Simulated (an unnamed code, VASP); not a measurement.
# AlP: VASP beside the unnamed code, part 2 of 2

Aim: how closely do two programs agree when they are given the same cell, functional and k mesh? The cell is taken from a series of runs on this material, whose earlier steps may have relaxed, scaled, displaced or heated it; both programs get it as it stands.

VASP 6.6.1 and the unnamed code.

So far: The structure; VASP: zone-centre phonons, LDA.

## (3) the unnamed code: zone-centre phonons, LDA

Level of this step: the unnamed code beside VASP: Kohn-Sham DFT, plane waves, LDA (unnamed code).

The unnamed code runs on its default PAW (the set named soft_2) files.

The same cell, functional (in two slightly different forms) and mesh now go to the unnamed code, which takes its cutoff from its data sets.

The input, input.yaml:

```yaml
crystal:
  lattice:
    - [0.0, 2.703324678, 2.703324678]
    - [2.703324678, 0.0, 2.703324678]
    - [2.703324678, 2.703324678, 0.0]
  atoms:
    - { symbol: Al, position: [0.0, 0.0, 0.0] }
    - { symbol: P, position: [0.25, 0.25, 0.25] }
kpoints:
  mp_grid: { grid: [8, 8, 8] }
hamiltonian:
  xc: lda
scf:
  occupations: { method: fixed }
output:
  eigenvalues: true
phonons:
  method: dfpt
  dielectric: true
  rigid_motions: translations
  qmesh: [4, 4, 4]
  temperatures: { t_max: 1000, t_step: 50 }
  qpath:
    path:
      - [[0.0, 0.0, 0.0], [-0.5, -0.5, 0.0], [-0.375, -0.375, 0.25]]
      - [[-0.375, 0.0, 0.375], [0.0, 0.0, 0.0], [0.0, 0.0, 0.5], [-0.5, -0.25, 0.25], [-0.5, -0.5, 0.0]]
    npoints: 10
```

Command:

```sh
dft run input.yaml --threads 4 --pin off --max-ram 16384MiB --backend cpu --events-out ev --progress --plain --runs-dir out
```

Numbers of over 12 decimals in the logs are rounded to 6 here.

Log:

```text
Warning: phonons: the dynamical matrix that this run interpolates holds no multipole term above the dipole-dipole one, and a site of this crystal is no centre of inversion, so its interpolated transverse optical and acoustic branches and sound speeds can stay off near Gamma, and the density of states and the thermodynamics with them. What a run solves at a wave vector of phonons.qpoints, Gamma apart, where the deck admits one, is free of this, and under fd what a larger phonons.supercell samples
Engine: dft, aarch64-unknown-linux-gnu
Pseudopotentials: kind: paw
Pseudopotential: Al, paw, valence charge 3, recommended cutoff 420 eV (normal), Al.paw
Pseudopotential: P, paw, valence charge 5, recommended cutoff 420 eV (normal), P.paw
Functional definition: SPW92
  exchange = slater_x
  correlation = pw_c
Crystal: 2 atoms, lattice volume = 39.512 Å³
Basis set: ecut = 420 eV, 749 PW (Γ), exchange–correlation on 54×54×54 points (8 copies of the dense FFT grid, shifted against one another)
Bands: 8, of which v1, the nominal top of the filled ones, is band 4 counted from 1 (3 counted from 0)
Symmetry: 24 space group operations
k-points: 95 of 512 (irreducible under 4 space group operations, time reversal used)
Non-local potential: Al, projectors of the file, l = 0: 2, l = 1: 2, l = 2: 1
Non-local potential: P, projectors of the file, l = 0: 2, l = 1: 2, l = 2: 2
PAW form: soft (Blöchl's): semilocal exchange-correlation on the pseudo side does not see the compensation charge
PAW frozen core: Al, regenerated for the run's functional, and the local potential with it (the file was generated under x = pbe(κ = 0.804, μ = 0.219515), c = pbe(β = 0.066725))
PAW frozen core: P, regenerated for the run's functional, and the local potential with it (the file was generated under x = pbe(κ = 0.804, μ = 0.219515), c = pbe(β = 0.066725))
PAW one-centre angular grid: Al, 110 points (default); XC on 64 Gauss nodes
PAW one-centre angular grid: P, 110 points (default); XC on 64 Gauss nodes
Initial density: superposition of atomic densities (neutral atoms: chi_scale 0, normalization atom), corrected by the library's trained network
Initial wavefunctions: pseudopotential atomic-orbital guess
Functional: x = slater, c = lda
SCF iter   1: F=—  HF=-1240.040971 eV  |F-HF|=—  |Δ(HF+E_count)|=         —  Δρ=4.25e-3  dr2=6.87e-3  ethr=1.77e-3  ⟨swp⟩=5.4  Hψ=5599  notcnv=0  defer=176
preconditioner: auto → none  [insulator: Δε(μ)=1.356 eV  Ē_g=10.010 eV  n_scr=8 (ndim 8)  ℏωp=16.7 eV  f_vac=0.000  ε∞_Penn≈3.8]
SCF iter   2: F=—  HF=-1240.038956 eV  |F-HF|=—  |Δ(HF+E_count)|=   2.01e-3  Δρ=1.92e-3  dr2=8.70e-4  ethr=8.59e-5  ⟨swp⟩=2.6  Hψ=1918  notcnv=0  defer=180
SCF iter   3: F=—  HF=-1240.038760 eV  |F-HF|=—  |Δ(HF+E_count)|=   1.96e-4  Δρ=4.66e-4  dr2=7.30e-5  ethr=1.09e-5  ⟨swp⟩=2.6  Hψ=1138  notcnv=0  defer=180
SCF iter   4: F=—  HF=-1240.038749 eV  |F-HF|=—  |Δ(HF+E_count)|=   1.05e-5  Δρ=3.18e-5  dr2=3.84e-7  ethr=9.12e-7  ⟨swp⟩=2.1  Hψ=1058  notcnv=0  defer=172
SCF iter   5: F=—  HF=-1240.038751 eV  |F-HF|=—  |Δ(HF+E_count)|=   1.64e-6  Δρ=8.38e-6  dr2=2.10e-8  ethr=4.80e-9  ⟨swp⟩=2.1  Hψ=1160  notcnv=0  defer=144
SCF iter   6: F=—  HF=-1240.038751 eV  |F-HF|=—  |Δ(HF+E_count)|=   7.57e-9  Δρ=1.09e-6  dr2=5.15e-10  ethr=2.62e-10  ⟨swp⟩=2.6  Hψ=1141  notcnv=0  defer=144
SCF iter   7: F=-1240.038751 eV  HF=-1240.038751 eV  |F-HF|=1.11e-11  |Δ(HF+E_count)|=  2.66e-10  Δρ=1.91e-7  dr2=1.55e-11  ethr=1.25e-12  ⟨swp⟩=10.9  Hψ=6230  notcnv=0
SCF 1 converged in 7 iterations: F = -1240.038751 eV  dr2 = 1.55e-11
  greatest PAW one-centre occupation: 0.778 electrons in one spin orbital (limit 2), on the P atom at site 1 (counted from 0), in its partial waves of l = 0
DFPT response loops at Γ: preconditioner auto → none (the input reference at scf.mixing.eps_inf says where Resta's filter doesn't serve); β = 0.50; Broyden in place of MSR1
── the response to a field inside a basis, on 8×8×8 k-points: an SCF that follows is theirs, and a resumed run solves both again ──
Bands: 5, of which v1, the nominal top of the filled ones, is band 4 counted from 1 (3 counted from 0)
k-points: 60 of 512 (irreducible under 6 space group operations, time reversal used)
Initial density: handed on by an earlier stage of this run
Initial wavefunctions: pseudopotential atomic-orbital guess (no wavefunctions were taken with the density)
Eigensolver: Dense (60 Hₖ)
SCF iter   1: F=—  HF=-1240.039796 eV  |F-HF|=—  |Δ(HF+E_count)|=         —  Δρ=9.33e-5  dr2=1.69e-6  ethr=1.00e-1
preconditioner: auto → none  [insulator: Δε(μ)=1.600 eV  Ē_g=7.823 eV  n_scr=8 (ndim 8)  ℏωp=16.7 eV  f_vac=0.000  ε∞_Penn≈5.6]
SCF iter   2: F=—  HF=-1240.039796 eV  |F-HF|=—  |Δ(HF+E_count)|=   3.64e-8  Δρ=4.59e-5  dr2=1.60e-7  ethr=2.11e-8
SCF iter   3: F=-1240.039796 eV  HF=-1240.039796 eV  |F-HF|=2.39e-8  |Δ(HF+E_count)|=   1.11e-7  Δρ=1.87e-5  dr2=2.43e-8  ethr=2.00e-9
SCF 1 converged in 3 iterations: F = -1240.039796 eV  dr2 = 2.43e-8
DFPT response loops at Γ: mixed as the last ones told, above
[...]
Internal energy: -1240.038751 eV  (E = F + TS)
E sigma→0 (E₀):  -1240.038751 eV
Fermi energy:    5.152602 eV
--- Per-component energies (eV) ---
  E_band       = 4.970269
  E_kinetic    = 95.022911
  E_local      = -81.960975  (includes V_loc(G=0)·N_el)
  E_nonlocal   = 46.897787
  E_hartree    = 24.250956
  E_xc         = -101.134096
  E_vxc        = -90.939920  (∫ρ·V_xc dr)
  E_paw        = -983.664851  (= ΣΔE_a)
  E_vpaw       = -12.551457  (= ΣTr[D̂ρ^β])
  E_aug_tail   = -0.000001  (compensation charges beyond the density's cutoff)
  E_ewald      = -239.623549
  E_core_change = 0.173068  (= ΣΔE_core)
  E_smearing   = -0.000000  (= −TS)
  E_closure    = 0.000000  (closes the sum)
  Σ components = -1240.038751   (vs F -1240.038751, Δ=0.00e0)
--- Band table (eV; the first three rows and the last of 95) ---
  k-point 0: bands = ["-6.5265", "5.1526", "5.1526", "5.1526", "8.5109", "9.6683", "9.6683", "9.6683"]
  k-point 1: bands = ["-6.3476", "3.8962", "4.9991", "4.9991", "8.8785", "9.9589", "9.9589", "10.2479"]
  k-point 2: bands = ["-5.8421", "1.8905", "4.6965", "4.6965", "8.4517", "10.2573", "10.2573", "12.1200"]
  k-point 94: bands = ["-4.0044", "0.1203", "1.8326", "2.2067", "9.3750", "11.1358", "11.1787", "11.5054"]
--- Phonons (Γ-DFPT): 2 representative perturbations + reference, on 95 of 512 k-points (Σ response iterations 6) ---
  k mesh reduced under 4 symmetry operations, with k and −k counted as one. Each operation leaves every solved perturbation unchanged. A smaller set is not considered because the run solves the response to a homogeneous field
  ASR residual: 2.117e-4 → 0.000e0 eV/Å²; symmetrization residual: 1.848e-7 eV/Å²
  ASR residual per site (eV/Å²): 4.32e-5 2.12e-4
  Γ frequencies (cm⁻¹): 0.00 0.00 0.00 448.35 448.35 448.35
  ε∞ (high-frequency dielectric tensor):
        8.309736     0.000000    -0.000000
        0.000000     8.309736     0.000000
       -0.000000     0.000000     8.309736
  ε⁰ (static dielectric tensor: ions relaxed, cell fixed):
       10.404968     0.000000    -0.000000
        0.000000    10.404968    -0.000000
       -0.000000    -0.000000    10.404968
  ε⁰ − ε∞ (ionic part):
        2.095233     0.000000    -0.000000
        0.000000     2.095233    -0.000000
       -0.000000    -0.000000     2.095233
  softest optical mode at Γ: 448.35 cm⁻¹; the repairs (sum rule, projections) moved no ω² at Γ by more than (1.37 cm⁻¹)²
  Born effective charges Z* (e; rows j = field, columns β = displacement):
    site 0:
         2.20838   -0.00000   -0.00000
         0.00000    2.20838   -0.00000
         0.00000    0.00000    2.20838
    site 1:
        -2.20838    0.00000    0.00000
        -0.00000   -2.20838    0.00000
        -0.00000   -0.00000   -2.20838
  Z* charge neutrality: 2.403e-4 e pre-enforcement
  solved inside a basis spanned on kpoints, on 8×8×8 k-points, its susceptibility summed on 12×12×12: ε∞ is read to err by 2.3e-2, Z* by 7.5e-3 e (field_mesh: kpoints solves on kpoints); Z* is corrected for what the basis lacks
  optical modes at Γ without the LO–TO term, one row a degenerate level:
      ω (cm⁻¹)  modes    IR ((D/Å)²/amu)
        448.35      3            23.4079
  optical modes at Γ + LO–TO along q̂ = [1.0000, 0.0000, 0.0000]:
      ω (cm⁻¹)  modes    IR ((D/Å)²/amu)
        448.35      2            15.6052
        501.71      1             7.8026
  optical modes at Γ + LO–TO along q̂ = [0.0000, 1.0000, 0.0000]:
      ω (cm⁻¹)  modes    IR ((D/Å)²/amu)
        448.35      2            15.6052
        501.71      1             7.8026
  optical modes at Γ + LO–TO along q̂ = [0.0000, 0.0000, 1.0000]:
      ω (cm⁻¹)  modes    IR ((D/Å)²/amu)
        448.35      2            15.6052
        501.71      1             7.8026
--- Phonons (arbitrary-q DFPT): 8 irreducible q on the 4×4×4 mesh ---
  q = [0.0000, 0.0000, 0.0000] (star 1, of the zone-centre solve; hermiticity 3.47e-8, symmetrization 1.00e-15): -0.00 -0.00 -0.00 448.35 448.35 448.35
  q = [0.0000, 0.0000, 0.2500] (star 8, 2 solved perturbations on 288 of 512 k-point pairs; hermiticity 4.44e-8, symmetrization 3.46e-15): 82.42 82.42 214.23 439.57 439.57 472.14
  q = [0.0000, 0.0000, -0.5000] (star 4, 2 solved perturbations on 150 of 512 k-point pairs; hermiticity 2.40e-8, symmetrization 4.08e-15): 99.26 99.26 338.12 411.96 436.69 436.69
  q = [0.0000, 0.2500, 0.2500] (star 6, 4 solved perturbations in 528 linear systems a pass and spin channel, the states on 164 of 512 k-point pairs; hermiticity 3.80e-8, symmetrization 4.22e-15): 114.67 114.67 220.41 430.12 430.12 478.38
  q = [0.0000, 0.2500, -0.5000] (star 24, 4 solved perturbations in 1600 linear systems a pass and spin channel, the states on 512 of 512 k-point pairs; hermiticity 3.06e-8, symmetrization 3.05e-15): 127.51 176.36 302.73 406.28 426.70 443.38
  q = [0.0000, 0.2500, -0.2500] (star 12, 4 solved perturbations in 904 linear systems a pass and spin channel, the states on 288 of 512 k-point pairs; hermiticity 7.28e-8, symmetrization 2.97e-15): 119.28 175.34 270.21 410.73 429.60 451.58
  q = [0.0000, -0.5000, -0.5000] (star 3, 4 solved perturbations in 308 linear systems a pass and spin channel, the states on 95 of 512 k-point pairs; hermiticity 1.82e-8, symmetrization 7.70e-15): 133.85 133.85 359.33 418.27 424.05 424.05
  q = [0.2500, -0.5000, -0.2500] (star 6, 4 solved perturbations in 502 linear systems a pass and spin channel, the states on 164 of 512 k-point pairs; hermiticity 2.80e-8, symmetrization 5.05e-15): 169.79 190.30 329.45 364.18 427.18 440.43
  sum rule: each row above includes the acoustic sum rule's correction from the zone centre's row sums; it moved no ω² by more than (1.36 cm⁻¹)²
  mesh force constants: q→R imaginary residual 1.94e-18; ASR residual 2.117e-4 → 0.000e0 eV/Å²; symmetrization residual 3.553e-15 eV/Å²
  interpolated dispersion: 63 rows × 6 modes
  density of states and harmonic sums: on the 20×20×20 q-mesh, interpolated from the force constants of a 4×4×4 supercell (with the dipole–dipole term)
  largest difference from the sums on the solved wave vectors: F 8.56e-3 eV, S 1.26e-5 and C_V 4.00e-6 eV/K
  zero-point energy: 0.114445 eV/cell   skipped modes (ω ≤ 0): 3   left out of the sums: 6.25e-5 of the cell's modes: C_V's classical limit lies that fraction below 3 k_B per atom; for a crystal, a wire or a layer, F and S can be off by more, and a phonons.interpolated_qmesh denser along its periods is the remedy for the sampling
[key lines of the parts left out:]
SCF converged after 7 iterations
Free energy (F): -1240.038751 eV
```

Run time: 36 s. Hardware: 4 threads of Arm Neoverse V1, shared host; peak memory 0.68 GiB.

Reading the cycles: dr2 is the Hartree energy of the density residual (eV), the measure of convergence; HF is the Harris–Foulkes estimate of the energy, which meets the free energy F at convergence.

## (4) Comparison

Known differences besides the potentials themselves: the two LDA forms differ slightly; fixed occupations in the unnamed code, narrow Gaussian smearing in VASP; VASP's run holds the zone centre alone; VASP's response is taken on the typed mesh, the unnamed code refines its own for the field response alone; the cutoff is 420 eV in the unnamed code and 500 eV in VASP; VASP's log shows a relativistic correction to its local exchange, the unnamed code's none. Total energies have different zeros and are not compared.

Both answers:

```tsv
quantity	unnamed code	VASP	difference
ε∞ xx	8.31	8.57	-3.07 %
ε∞ yy	8.31	8.57	-3.07 %
ε∞ zz	8.31	8.57	-3.07 %
Born charge of Al1 (mean of the diagonal) (e)	2.21	2.22	-0.01
Born charge of P2 (mean of the diagonal) (e)	-2.21	-2.22	+0.01
optical mode 1 to 3 (cm⁻¹)	448.4	448.8	-0.11 %
```

Modes are paired by rising frequency, not by their patterns, so a pair may set unlike modes beside each other; they are those without the splitting of longitudinal modes.

## (5) Summary of results

```json
{
  "r.m.s. difference of the optical zone-centre modes, each program's sorted by frequency (zone-centre phonons, LDA)": "0.50 cm⁻¹",
  "difference in ε∞ xx (zone-centre phonons, LDA)": "-3.1 %"
}
```

What this shows: The r.m.s. difference of the optical zone-centre modes, each program's sorted by frequency is 0.50 cm⁻¹ (zone-centre phonons, LDA). Among the rows given in per cent, the largest difference of the zone-centre phonons, LDA pair is in ε∞ xx, -3.1 %. How closely two codes agree says nothing of how well the functional describes the real material.

[Lines on the potential files, build, host, timing and source positions are cut from VASP's logs without a mark.]

[Logs are printed without paths, hosts, clocks, repeated set-up lines and the standing remarks that a program may print on its own settings, such as how far it seeks lower states.]

[Hosts, paths, dates, database ids (printed as entryN), source tags and the programs' standing remarks are cut or masked in the printed files.]

[VASP runs that did not converge can be left out without a line of their own.]
